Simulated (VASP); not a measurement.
# Cs8Cd7InCl24 (a cell with a defect) in VASP: single point with LDA

Aim: the single point of Cs8Cd7InCl24 (a cell with a defect) with LDA.

All numbers are computed with VASP 6.6.1; they aren't measurements. Logs are shortened: lines on timing, memory, paths and dates and some standing lists are left out, and cuts for length are marked.

## (1) The cell of the first run

The cell holds a defect, 40 atoms: a = 10.400 Å, b = 10.400 Å, c = 10.400 Å, α = 90.00°, β = 90.00°, γ = 90.00°.

## (2) Single point, LDA

Contents of INCAR:

```
ALGO     = Normal         # electronic algorithm
EDIFF    = 1E-6           # SCF threshold, eV
ENCUT    = 520            # plane-wave cutoff, eV
ISIF     = 2              # what is computed and relaxed
ISMEAR   = 0              # smearing method
LASPH    = True           # aspherical terms in the spheres
LCHARG   = False          # write CHGCAR
LREAL    = Auto         
LUSENCCL = False        
LWAVE    = False          # write WAVECAR
NBANDS   = 194            # bands
NELECT   = 338.0        
NELM     = 60             # most SCF steps
PREC     = Accurate       # precision mode
SIGMA    = 0.01           # smearing width, eV
```

Contents of KPOINTS:

```
k-points
0
Gamma
  2 2 2
```

Contents of POSCAR:

```
Cs8Cd7InCl24
1.0
   10.4000000000      0.0000000000      0.0000000000
    0.0000000000     10.4000000000      0.0000000000
    0.0000000000      0.0000000000     10.4000000000
Cs In Cd Cl
8 1 7 24
Direct
   -0.0011740794     -0.0011740794     -0.0011740794
   -0.0011740794     -0.0011740794      0.5011740794
   -0.0011740794      0.5011740794     -0.0011740794
   -0.0011740794      0.5011740794      0.5011740794
    0.5011740794     -0.0011740794     -0.0011740794
    0.5011740794     -0.0011740794      0.5011740794
    0.5011740794      0.5011740794     -0.0011740794
    0.5011740794      0.5011740794      0.5011740794
    0.2500000000      0.2500000000      0.2500000000
    0.2500000000      0.2500000000      0.7500000000
    0.2500000000      0.7500000000      0.2500000000
    0.2500000000      0.7500000000      0.7500000000
    0.7500000000      0.2500000000      0.2500000000
    0.7500000000      0.2500000000      0.7500000000
    0.7500000000      0.7500000000      0.2500000000
    0.7500000000      0.7500000000      0.7500000000
   -0.0149711809      0.2500000000      0.2500000000
   -0.0044002687      0.2500000000      0.7500000000
   -0.0044002687      0.7500000000      0.2500000000
   -0.0021247158      0.7500000000      0.7500000000
    0.5149711809      0.2500000000      0.2500000000
    0.5044002687      0.2500000000      0.7500000000
    0.5044002687      0.7500000000      0.2500000000
    0.5021247158      0.7500000000      0.7500000000
    0.2500000000     -0.0149711809      0.2500000000
    0.2500000000     -0.0044002687      0.7500000000
    0.2500000000      0.5149711809      0.2500000000
    0.2500000000      0.5044002687      0.7500000000
    0.7500000000     -0.0044002687      0.2500000000
    0.7500000000     -0.0021247158      0.7500000000
    0.7500000000      0.5044002687      0.2500000000
    0.7500000000      0.5021247158      0.7500000000
    0.2500000000      0.2500000000     -0.0149711809
    0.2500000000      0.2500000000      0.5149711809
    0.2500000000      0.7500000000     -0.0044002687
    0.2500000000      0.7500000000      0.5044002687
    0.7500000000      0.2500000000     -0.0044002687
    0.7500000000      0.2500000000      0.5044002687
    0.7500000000      0.7500000000     -0.0021247158
    0.7500000000      0.7500000000      0.5021247158
```

Potentials or basis: VASP PAW LDA potentials, release 64 (Cs_sv, In_d, Cd, Cl).

Command:

```console
cat potpaw_LDA.64/Cs_sv/POTCAR potpaw_LDA.64/In_d/POTCAR potpaw_LDA.64/Cd/POTCAR potpaw_LDA.64/Cl/POTCAR > POTCAR
mpirun -np 1 vasp_std > vasp.out
```

OUTCAR:

```text
EDIFF = 1E-6
   ENCUT = 520
   ISIF = 2
   ISMEAR = 0
   LASPH = True
   LREAL = Auto
   NELECT = 338.0
   NELM = 60
   PREC = Accurate

 ion  position               nearest neighbor table
   1  0.999  0.999  0.999-
   2  0.999  0.999  0.501-
   3  0.999  0.501  0.999-
   4  0.999  0.501  0.501-
   5  0.501  0.999  0.999-
   6  0.501  0.999  0.501-
   7  0.501  0.501  0.999-
   8  0.501  0.501  0.501-
   9  0.250  0.250  0.250-  17 2.76  21 2.76  25 2.76  27 2.76  33 2.76  34 2.76
  10  0.250  0.250  0.750-  33 2.44  34 2.44  26 2.65  28 2.65  18 2.65  22 2.65
  11  0.250  0.750  0.250-  25 2.44  27 2.44  19 2.65  23 2.65  35 2.65  36 2.65
  12  0.250  0.750  0.750-  26 2.55  28 2.55  35 2.55  36 2.55  20 2.62  24 2.62
  13  0.750  0.250  0.250-  17 2.44  21 2.44  29 2.65  31 2.65  37 2.65  38 2.65
  14  0.750  0.250  0.750-  18 2.55  22 2.55  37 2.55  38 2.55  30 2.62  32 2.62
  15  0.750  0.750  0.250-  19 2.55  23 2.55  29 2.55  31 2.55  39 2.62  40 2.62
  16  0.750  0.750  0.750-  20 2.58  24 2.58  30 2.58  32 2.58  39 2.58  40 2.58
  17  0.985  0.250  0.250-  13 2.44   9 2.76
[... 21 lines left out ...]
  39  0.750  0.750  0.998-  16 2.58  15 2.62
  40  0.750  0.750  0.502-  16 2.58  15 2.62

  LATTYP: Found a simple cubic cell.
 ALAT       =    10.4000000000

  Lattice vectors:

 A1 = (  10.4000000000,   0.0000000000,   0.0000000000)
 A2 = (   0.0000000000,  10.4000000000,   0.0000000000)
 A3 = (   0.0000000000,   0.0000000000,  10.4000000000)

Analysis of symmetry for initial positions (statically):
=====================================================================
 Subroutine PRICEL returns:
 Original cell was already a primitive cell.

 Routine SETGRP: Setting up the symmetry group for a
 simple cubic supercell.

 Subroutine GETGRP returns: Found 48 space group operations
 (whereof  6 operations were pure point group operations)
 out of a pool of 48 trial point group operations.

The static configuration has the point symmetry C_3v.
 The point group associated with its full space group is O_h .

Analysis of symmetry for dynamics (positions and initial velocities):
=====================================================================
 Subroutine PRICEL returns:
 Original cell was already a primitive cell.

 Routine SETGRP: Setting up the symmetry group for a
 simple cubic supercell.

 Subroutine GETGRP returns: Found 48 space group operations
 (whereof  6 operations were pure point group operations)
 out of a pool of 48 trial point group operations.

[... 162 lines left out ...]
   ISIF   =      2    stress and relaxation
   ISYM   =      2    0-nonsym 1-usesym 2-fastsym
   POTIM  = 0.5000    time-step for ionic-motion
   TEBEG  =    0.0;   TEEND  =   0.0 temperature during run
   PSTRESS=    0.0 pullay stress
   NELECT =     338.0000    total number of electrons
   NUPDOWN=      -1.0000    fix difference up-down
   EMIN   =  10.00;   EMAX   =-10.00  energy-range for DOS
   EFERMI =   0.00;   METHOD = LEGACY
   ISMEAR =     0;   SIGMA  =   0.01  broadening in eV -4-tet -1-fermi 0-gaus
   EFERMI_NEDOS =   21; number of points for ismear=-14 and -15
   IALGO  =     38    algorithm
   IMIX   =      4    mixing-type and parameters
     AMIX     =   0.40;   BMIX     =  1.00
     AMIX_MAG =   1.60;   BMIX_MAG =  1.00
  volume/ion in A,a.u.               =      28.12       189.77
  Fermi-wavevector in a.u.,A,eV,Ry     =   1.096513  2.072109 16.358835  1.202340
  Thomas-Fermi vector in A             =   2.232856
   LORBIT       =      0    0 simple, 1 ext, 2 COOP (PROOUT), +10 PAW based schemes
   GGA     = CA    functional components
   LHFCALC =     F    Hartree Fock is set to
   AEXX    =    0.0000 exact exchange contribution
   IVDW    =     0    specifies the selected vdW correction
   LEPSILON=     F    determine dielectric tensor
   LRPA    =     F    only Hartree local field effects (RPA)
 non-spin polarized calculation
 Gauss-broadening in eV      SIGMA  =   0.01
  energy-cutoff  :      520.00
  volume of cell :     1124.86
 maximum number of plane-waves:     30368
 NGX is ok and might be reduce to    80
   NGX = 39   NGY = 39   NGZ = 39

 number of electron     338.0000061 magnetization

 Free energy of the ion-electron system (eV)
  ---------------------------------------------------
  ext. energy  EPLUGINS =         0.00000000
  ---------------------------------------------------
  free energy    TOTEN  =      -133.72479513 eV

  energy without entropy =     -133.72479513  energy(sigma->0) =     -133.72479513

 E-fermi :   2.0707     XC(G=0):  -9.1544

 val. band max:        2.0077540859   @ k =   0.5000   0.5000   0.5000
 cond. band min:       3.1116570230   @ k =   0.5000   0.0000   0.0000
 fundamental gap:      1.1039029371
 Fermi energy:         2.0706848465

 k-point     1 :       0.0000    0.0000    0.0000
  band No.  band energies     occupation
      1     -19.0325      2.00000
      2     -19.0228      2.00000
      3     -19.0228      2.00000
      4     -19.0228      2.00000
      5     -19.0153      2.00000
      6     -19.0153      2.00000
[... 725 lines left out ...]
    180       6.8277      0.00000
    181       6.8673      0.00000
 [bands above 181 left out]

------------------------ aborting loop because EDIFF is reached ----------------------------------------

  FORCE on cell =-STRESS in cart. coord.  units (eV):
  Direction    XX          YY          ZZ          XY          YZ          ZX
  --------------------------------------------------------------------------------------
  -------------------------------------------------------------------------------------
  Total        4.9238888      4.9238888      4.9238888      0.0000000      0.0000000     -0.0000000
  in kB        7.0132416      7.0132416      7.0132416      0.0000000      0.0000000     -0.0000000
  external PRESSURE =       7.0132416 kB  Pullay stress =       0.0000000 kB

 VOLUME and BASIS-vectors are now :
 -----------------------------------------------------------------------------
  energy-cutoff  :      520.00
  volume of cell :     1124.86
      direct lattice vectors                 reciprocal lattice vectors
    10.400000000  0.000000000  0.000000000     0.096153846  0.000000000  0.000000000
     0.000000000 10.400000000  0.000000000     0.000000000  0.096153846  0.000000000
     0.000000000  0.000000000 10.400000000     0.000000000  0.000000000  0.096153846

 POSITION                                       TOTAL-FORCE (eV/Angst)
 -----------------------------------------------------------------------------------
     10.38779     10.38779     10.38779         0.000008      0.000008      0.000008
     10.38779     10.38779      5.21221         0.000008      0.000008     -0.000008
     10.38779      5.21221     10.38779         0.000008     -0.000008      0.000008
     10.38779      5.21221      5.21221         0.000008     -0.000008     -0.000008
      5.21221     10.38779     10.38779        -0.000008      0.000008      0.000008
      5.21221     10.38779      5.21221        -0.000008      0.000008     -0.000008
[... 32 lines left out ...]
      7.80000      7.80000     10.37790         0.000000     -0.000000     -0.002620
      7.80000      7.80000      5.22210         0.000000     -0.000000      0.002620
 -----------------------------------------------------------------------------------
    total drift:                                0.000000      0.000000      0.000000

  FREE ENERGIE OF THE ION-ELECTRON SYSTEM (eV)
  ---------------------------------------------------
  free  energy   TOTEN  =      -133.7247951313 eV

  energy  without entropy=     -133.7247951313  energy(sigma->0) =     -133.72479513
```

Run time: 2.3 min. Hardware: 1 × NVIDIA H100 80GB with 1 thread of AMD EPYC 7R13 (Zen 3), shared host; peak memory 2.1 GiB.

What came out:

* Free energy: -133.7248 eV
* Largest force: 0.063 eV/Å

Forces on the atoms (eV/Å):
```
Cs   0.000  0.000  0.000
Cs   0.000  0.000  0.000
Cs   0.000  0.000  0.000
Cs   0.000  0.000  0.000
Cs   0.000  0.000  0.000
Cs   0.000  0.000  0.000
Cs   0.000  0.000  0.000
Cs   0.000  0.000  0.000
In   0.000  0.000  0.000
Cd   0.000  0.000  0.000
Cd   0.000  0.000  0.000
Cd   0.000  0.000  0.000
Cd   0.000  0.000  0.000
Cd   0.000  0.000  0.000
Cd   0.000  0.000  0.000
Cd   0.000  0.000  0.000
Cl   0.063  0.000  0.000
Cl   0.006  0.000  0.000
Cl   0.006  0.000  0.000
Cl  -0.003  0.000  0.000
Cl  -0.063  0.000  0.000
Cl  -0.006  0.000  0.000
Cl  -0.006  0.000  0.000
Cl   0.003  0.000  0.000
Cl   0.000  0.063  0.000
Cl   0.000  0.006  0.000
Cl   0.000 -0.063  0.000
Cl   0.000 -0.006  0.000
Cl   0.000  0.006  0.000
Cl   0.000 -0.003  0.000
Cl   0.000 -0.006  0.000
Cl   0.000  0.003  0.000
Cl   0.000  0.000  0.063
Cl   0.000  0.000 -0.063
Cl   0.000  0.000  0.006
Cl   0.000  0.000 -0.006
Cl   0.000  0.000  0.006
Cl   0.000  0.000 -0.006
Cl   0.000  0.000 -0.003
Cl   0.000  0.000  0.003
```

Levels at points of the mesh, in eV from the Fermi level:
```tsv
k point	band 167	band 168	band 169	band 170	band 171	band 172
(0.00, 0.00, 0.00)	-1.95	-1.91	-0.94	1.55	2.57	2.57
(0.50, 0.00, 0.00)	-1.96	-1.95	-0.27	1.04	2.26	2.84
(0.50, 0.50, 0.00)	-2.38	-2.37	-0.08	1.69	1.69	1.70
(0.50, 0.50, 0.50)	-2.41	-2.41	-0.06	2.07	2.07	2.07
```

Caveat: the cell carries a net charge on a neutralising background, which shifts energy and pressure; the cell is charged against a uniform background, so pressure and absolute levels hang on convention; spin-orbit coupling is left out, which moves the levels of the heavy elements.
